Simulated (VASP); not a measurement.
# AgAu (P-6m2) in VASP: density of states with PBEsol+D3(BJ)

Aim: the density of states of AgAu with PBEsol+D3(BJ).

All numbers are computed with VASP 6.6.1; they aren't measurements. Logs are shortened: lines on timing, memory, paths and dates and some standing lists are left out, and cuts for length are marked.

## Step 1: The structure

The structure is hexagonal, space group P-6m2 (No. 187). The conventional cell has a = 2.935 Å, b = 2.935 Å, c = 4.697 Å, α = 90.00°, β = 90.00°, γ = 120.00°. Ag (site symmetry -6m2) is surrounded by 6 Au at 2.90 Å and 6 Ag at 2.94 Å. Au (site symmetry -6m2) has 6 Ag at 2.90 Å and 6 Au at 2.94 Å as nearest neighbours.

The cell comes from a database or a generator and needn't be the stable form of this composition.

## Step 2: Density of states, PBEsol+D3(BJ)

POSCAR

```
AgAu
1.0
    2.9351670000      0.0000000000      0.0000000000
   -1.4675830000      2.5419290000      0.0000000000
    0.0000000000      0.0000000000      4.6969050000
Ag Au
1 1
Direct
    0.0000000000      0.0000000000      0.5000000000
    0.6666666667      0.3333333333      0.0000000000
```

INCAR.step1

```
PREC     = Accurate       # precision mode
ENCUT    = 520            # plane-wave cutoff, eV
EDIFF    = 1E-6           # SCF threshold, eV
ISMEAR   = 1              # smearing method
SIGMA    = 0.2            # smearing width, eV
LREAL    = False          # projectors in reciprocal space
LASPH    = True           # aspherical terms in the spheres
NELM     = 60             # most SCF steps
ALGO     = Normal         # electronic algorithm
ISIF     = 2              # what is computed and relaxed
LWAVE    = False          # write WAVECAR
LCHARG   = True           # write CHGCAR
LMAXMIX  = 4              # l up to which the mixer works
GGA      = PS             # functional
IVDW     = 12             # dispersion correction
NBANDS   = 18             # bands
```

KPOINTS.step1

```
Automatic mesh
0
Gamma
  11 11 6
  0 0 0.5
```

INCAR.step2

```
PREC     = Accurate       # precision mode
ENCUT    = 520            # plane-wave cutoff, eV
EDIFF    = 1E-6           # SCF threshold, eV
ISMEAR   = -5             # smearing method
SIGMA    = 0.2            # smearing width, eV
LREAL    = False          # projectors in reciprocal space
LASPH    = True           # aspherical terms in the spheres
NELM     = 60             # most SCF steps
ALGO     = Normal         # electronic algorithm
ISIF     = 2              # what is computed and relaxed
LWAVE    = False          # write WAVECAR
LCHARG   = False          # write CHGCAR
LMAXMIX  = 4              # l up to which the mixer works
GGA      = PS             # functional
IVDW     = 12             # dispersion correction
LORBIT   = 10             # projections on sites
NEDOS    = 2001           # points of the DOS
ICHARG   = 11             # starting density
```

KPOINTS.step2

```
regular mesh
0
Gamma
  17 17 9
```

Potentials or basis: VASP PAW PBE potentials, release 64 (Ag, Au).

Run with:

```console
$ cat potpaw_PBE.64/Ag/POTCAR potpaw_PBE.64/Au/POTCAR > POTCAR
$ cp INCAR.step1 INCAR
$ cp KPOINTS.step1 KPOINTS
$ mpirun -np 1 vasp_std > vasp.out
$ cp INCAR.step2 INCAR
$ cp KPOINTS.step2 KPOINTS
$ mpirun -np 1 vasp_std > vasp.out
```

OUTCAR:

```text
PREC = Accurate
   ENCUT = 520
   EDIFF = 1E-6
   ISMEAR = -5
   LREAL = False
   LASPH = True
   NELM = 60
   ISIF = 2
   GGA = PS
   IVDW = 12
   LORBIT = 10
   ICHARG = 11
 IVDW          = 12

 ion  position               nearest neighbor table
   1  0.000  0.000  0.500-   2 2.90   2 2.90   2 2.90   2 2.90   2 2.90   2 2.90
   2  0.667  0.333  0.000-   1 2.90   1 2.90   1 2.90   1 2.90   1 2.90   1 2.90

  LATTYP: Found a hexagonal cell.
 ALAT       =     2.9351670000
 C/A-ratio  =     1.6002172960

  Lattice vectors:

 A1 = (   2.9351670000,   0.0000000000,   0.0000000000)
 A2 = (  -1.4675830000,   2.5419290000,   0.0000000000)
 A3 = (   0.0000000000,   0.0000000000,   4.6969050000)

Analysis of symmetry for initial positions (statically):
=====================================================================
 Subroutine PRICEL returns:
 Original cell was already a primitive cell.

 Routine SETGRP: Setting up the symmetry group for a
 hexagonal supercell.

 Subroutine GETGRP returns: Found 12 space group operations
 (whereof 12 operations were pure point group operations)
 out of a pool of 24 trial point group operations.

The static configuration has the point symmetry D_3h.

Analysis of symmetry for dynamics (positions and initial velocities):
=====================================================================
 Subroutine PRICEL returns:
 Original cell was already a primitive cell.

 Routine SETGRP: Setting up the symmetry group for a
 hexagonal supercell.

 Subroutine GETGRP returns: Found 12 space group operations
 (whereof 12 operations were pure point group operations)
 out of a pool of 24 trial point group operations.

The dynamic configuration has the point symmetry D_3h.

 Subroutine INISYM returns: Found 12 space group operations
 (whereof 12 operations are pure point group operations),
 and found     1 'primitive' translations

----------------------------------------------------------------------------------------

                                     Primitive cell

  volume of cell :      35.0435

  direct lattice vectors                    reciprocal lattice vectors
     2.935167000  0.000000000  0.000000000     0.340696117  0.196700942  0.000000000
    -1.467583000  2.541929000  0.000000000     0.000000000  0.393402019  0.000000000
     0.000000000  0.000000000  4.696905000     0.000000000  0.000000000  0.212906158

  length of vectors
     2.935167000  2.935166589  4.696905000     0.393401964  0.393402019  0.212906158

  position of ions in fractional coordinates (direct lattice)
     0.000000000  0.000000000  0.500000000
     0.666666667  0.333333333  0.000000000

  ion indices of the primitive-cell ions
   primitive index   ion index
                 1           1
                 2           2

----------------------------------------------------------------------------------------

 KPOINTS: regular mesh

Automatic generation of k-mesh.
 Grid dimensions read from file:
 generate k-points for:   17   17    9

 Generating k-lattice:

  Cartesian coordinates                     Fractional coordinates (reciprocal lattice)
     0.020040948  0.011570644  0.000000000     0.058823529 -0.000000000  0.000000000
     0.000000000  0.023141295  0.000000000     0.000000000  0.058823529  0.000000000
     0.000000000  0.000000000  0.023656240     0.000000000  0.000000000  0.111111111

  Length of vectors
     0.023141292  0.023141295  0.023656240

  Shift w.r.t. Gamma in fractional coordinates (k-lattice)
     0.000000000  0.000000000  0.000000000

 TETIRR: Found   2533 inequivalent tetrahedra from    15606

 Subroutine IBZKPT returns following result:
 ===========================================

 Found    165 irreducible k-points:

 Following reciprocal coordinates:
            Coordinates               Weight
  0.000000  0.000000  0.000000      1.000000
  0.058824  0.000000  0.000000      6.000000
  0.117647  0.000000  0.000000      6.000000
  0.176471 -0.000000  0.000000      6.000000
  0.235294  0.000000  0.000000      6.000000
  0.294118  0.000000  0.000000      6.000000
[... 16 lines left out ...]
  0.411765  0.117647  0.000000     12.000000
  0.176471  0.176471  0.000000      6.000000
 [... further k-points ...]
   k-points           NKPTS =    165   k-points in BZ     NKDIM =    165   number of bands    NBANDS=     15
   number of dos      NEDOS =   2001   number of ions     NIONS =      2
   total plane-waves  NPLWV =  20736
   dimension x,y,z NGX =    24 NGY =   24 NGZ =   36
   dimension x,y,z NGXF=    48 NGYF=   48 NGZF=   72
   ions per type =               1   1
   NGX,Y,Z   is equivalent  to a cutoff of  13.59, 13.59, 12.74 a.u.
   NGXF,Y,Z  is equivalent  to a cutoff of  27.19, 27.19, 25.48 a.u.
 SYSTEM =  unknown system
   PREC   = accura    normal or accurate (medium, high low for compatibility)
   ISTART =      0    job   : 0-new  1-cont  2-samecut
   ICHARG =     11    charge: 1-file 2-atom 10-const
   ISPIN  =      1    spin polarized calculation?
   LNONCOLLINEAR =      F non collinear calculations
   LSORBIT =      F    spin-orbit coupling
   LASPH  =      T    aspherical Exc in radial PAW
   ENCUT  =  520.0 eV  38.22 Ry    6.18 a.u.   5.46  5.46  8.73*2*pi/ulx,y,z
   NELM   =     60;   NELMIN=  2; NELMDL=  0     # of ELM steps
   EDIFF  = 0.1E-05   stopping-criterion for ELM
   LREAL  =      F    real-space projection
   EDIFFG = 0.1E-04   stopping-criterion for IOM
   NSW    =      0    number of steps for IOM
   IBRION =     -1    ionic relax: 0-MD 1-quasi-New 2-CG
   NFREE  =      0    steps in history (QN), initial steepest desc. (CG)
   ISIF   =      2    stress and relaxation
   ISYM   =      2    0-nonsym 1-usesym 2-fastsym
   POTIM  = 0.5000    time-step for ionic-motion
   TEBEG  =    0.0;   TEEND  =   0.0 temperature during run
   PSTRESS=    0.0 pullay stress
   NELECT =      22.0000    total number of electrons
   NUPDOWN=      -1.0000    fix difference up-down
   EMIN   =  10.00;   EMAX   =-10.00  energy-range for DOS
   EFERMI =   0.00;   METHOD = LEGACY
   ISMEAR =    -5;   SIGMA  =   0.20  broadening in eV -4-tet -1-fermi 0-gaus
   EFERMI_NEDOS =   21; number of points for ismear=-14 and -15
   IALGO  =     38    algorithm
   IMIX   =      4    mixing-type and parameters
     AMIX     =   0.40;   BMIX     =  1.00
     AMIX_MAG =   1.60;   BMIX_MAG =  1.00
  volume/ion in A,a.u.               =      17.52       118.24
  Fermi-wavevector in a.u.,A,eV,Ry     =   1.401780  2.648979 26.735257  1.964986
  Thomas-Fermi vector in A             =   2.524607
   LORBIT       =     10    0 simple, 1 ext, 2 COOP (PROOUT), +10 PAW based schemes
   GGA     = PS    functional components
   LHFCALC =     F    Hartree Fock is set to
   AEXX    =    0.0000 exact exchange contribution
   IVDW    =    12    specifies the selected vdW correction
   LEPSILON=     F    determine dielectric tensor
   LRPA    =     F    only Hartree local field effects (RPA)
 non-spin polarized calculation
 Fermi weights with tetrahedron method with Bloechl corrections
  energy-cutoff  :      520.00
  volume of cell :       35.04
 maximum number of plane-waves:       977
 NGX is ok and might be reduce to    24

 number of electron      22.0000006 magnetization

 Free energy of the ion-electron system (eV)
  ---------------------------------------------------
  ext. energy  EPLUGINS =         0.00000000
  ---------------------------------------------------
  free energy    TOTEN  =        -7.27703515 eV

  energy without entropy =       -7.27703515  energy(sigma->0) =       -7.27703515

 E-fermi :   8.3192     XC(G=0): -12.4869

 val. band max:        8.2929490999   @ k =   0.1176   0.1176   0.2222
 cond. band min:       8.2242539512   @ k =   0.3529   0.0588   0.4444
 fundamental gap:     -0.0686951487
 Fermi energy:         8.3191659275

 k-point     1 :       0.0000    0.0000    0.0000
  band No.  band energies     occupation
      1      -0.4446      2.00000
      2       1.8409      2.00000
      3       3.7837      2.00000
      4       3.7837      2.00000
      5       3.8231      2.00000
      6       4.1745      2.00000
      7       4.1745      2.00000
      8       4.3870      2.00000
      9       4.3870      2.00000
     10       5.8192      2.00000
     11       5.8192      2.00000
     12       7.8544      2.00000
     13      11.8146      0.00000
     14      23.0537      0.00000
     15      25.5038      0.00000

 k-point     2 :       0.0588    0.0000    0.0000
  band No.  band energies     occupation
      1      -0.3440      2.00000
      2       1.9039      2.00000
      3       3.6643      2.00000
      4       3.8344      2.00000
      5       3.9299      2.00000
      6       4.1558      2.00000
      7       4.2332      2.00000
      8       4.3354      2.00000
      9       4.3549      2.00000
     10       5.5557      2.00000
     11       5.8326      2.00000
     12       8.2360      1.56072
     13      11.8249      0.00000
     14      23.0130      0.00000
     15      24.5593      0.00000
[... 365 lines left out ...]
      3       2.4229      2.00000
      4       3.6114      2.00000
      5       4.0890      2.00000
      6       4.2118      2.00000
      7       4.3724      2.00000
      8       5.5375      2.00000
      9       5.9451      2.00000
     10       6.0812      2.00000
     11       8.4995      0.51074
     12      10.2018      0.00000
     13      14.7675      0.00000
     14      15.8043      0.00000
     15      16.2601      0.00000

 k-point    24 :       0.1765    0.1765    0.0000
  band No.  band energies     occupation
      1       1.7770      2.00000
      2       2.7404      2.00000
      3       3.0249      2.00000
      4       3.0471      2.00000
      5       3.7133      2.00000
      6       3.9831      2.00000
      7       4.4323      2.00000
      8       4.6648      2.00000
      9       5.0938      2.00000
     10       5.9048      2.00000
     11       5.9673      2.00000
     12      12.5155      0.00000
     13      12.6718      0.00000
     14      16.5667      0.00000
     15      17.4933      0.00000

 [... further k-points ...]

------------------------ aborting loop because EDIFF is reached ----------------------------------------

 Edisp (eV)   -1.14165

 E8    (eV) :    -0.7648

  FORCE on cell =-STRESS in cart. coord.  units (eV):
  Direction    XX          YY          ZZ          XY          YZ          ZX
  --------------------------------------------------------------------------------------
  -------------------------------------------------------------------------------------
  Total      -2.46819    -2.46819    -1.56534    -0.00000    -0.00000     0.00000
  in kB    -112.84463  -112.84462   -71.56683    -0.00002    -0.00000     0.00000
  external pressure =      -99.09 kB  Pullay stress =        0.00 kB

 VOLUME and BASIS-vectors are now :
 -----------------------------------------------------------------------------
  energy-cutoff  :      520.00
  volume of cell :       35.04
      direct lattice vectors                 reciprocal lattice vectors
     2.935167000  0.000000000  0.000000000     0.340696117  0.196700942  0.000000000
    -1.467583000  2.541929000  0.000000000     0.000000000  0.393402019  0.000000000
     0.000000000  0.000000000  4.696905000     0.000000000  0.000000000  0.212906158

 POSITION                                       TOTAL-FORCE (eV/Angst)
 -----------------------------------------------------------------------------------
      0.00000      0.00000      2.34845         0.000000     -0.000000      0.000000
      1.46758      0.84731      0.00000         0.000000      0.000000      0.000000
 -----------------------------------------------------------------------------------
    total drift:                               -0.000810      0.000468      0.000000

  FREE ENERGIE OF THE ION-ELECTRON SYSTEM (eV)
  ---------------------------------------------------
  free  energy   TOTEN  =        -8.4186838914 eV

  energy  without entropy=       -8.4186838914  energy(sigma->0) =       -8.41868389

 total charge

# of ion       s       p       d       tot
------------------------------------------
    1        0.388   0.291   9.161   9.840
    2        0.552   0.326   8.734   9.611
--------------------------------------------------
tot          0.940   0.617  17.895  19.451
```

Run time: 31 s. Hardware: 1 thread of Intel Xeon 6975P-C (Granite Rapids), shared host; peak memory 0.23 GiB.

Results:

| Property | Result |
| --- | --- |
| Valence electrons inside the program's atomic spheres | Ag 9.84; Au 9.61 |
| Dispersion energy per atom | -0.571 eV |

Levels at points of the mesh, in eV from the Fermi level:
| k point | band 8 | band 9 | band 10 | band 11 | band 12 | band 13 | band 14 | band 15 |
| --- | --- | --- | --- | --- | --- | --- | --- | --- |
| (0.00, 0.00, 0.00) | -3.93 | -3.93 | -2.50 | -2.50 | -0.46 | 3.50 | 14.73 | 17.18 |

States per cell in windows of 1 eV (zero at the Fermi level; states under -8 eV left out):
```
from (eV)  total  Ag1_d  Au2_d  Au2_s  Au2_p  Ag1_p  Ag1_s
     -8.0   0.29   0.01   0.01   0.10   0.01   0.01   0.03
     -7.0   1.83   0.53   0.54   0.20   0.03   0.02   0.09
     -6.0   4.54   1.92   1.64   0.06   0.06   0.06   0.11
     -5.0   5.86   3.10   1.97   0.03   0.07   0.07   0.04
     -4.0   4.25   2.01   1.76   0.03   0.06   0.05   0.02
     -3.0   4.38   1.66   2.45   0.03   0.03   0.02   0.02
     -2.0   0.57   0.09   0.29   0.03   0.03   0.02   0.03
     -1.0   0.56   0.08   0.17   0.04   0.05   0.05   0.04
      0.0   0.56   0.06   0.12   0.05   0.06   0.07   0.04
      1.0   0.60   0.07   0.10   0.07   0.07   0.08   0.04
      2.0   0.46   0.05   0.07   0.05   0.06   0.06   0.03
      3.0   0.43   0.04   0.05   0.07   0.05   0.05   0.04
      4.0   0.65   0.07   0.07   0.14   0.06   0.05   0.08
      5.0   0.77   0.07   0.07   0.11   0.09   0.08   0.11
      6.0   0.75   0.06   0.07   0.06   0.11   0.10   0.10
      7.0   0.78   0.06   0.07   0.04   0.14   0.12   0.08
```

Caveat: three body term missing; the PAW data sets were made with another functional, which shifts forces and pressure a little; pairwise dispersion overbinds metals, which lowers pressure and volume; tetrahedron occupations give inexact forces and stress in metals. Spin-orbit coupling is left out, which matters for the levels of Au.
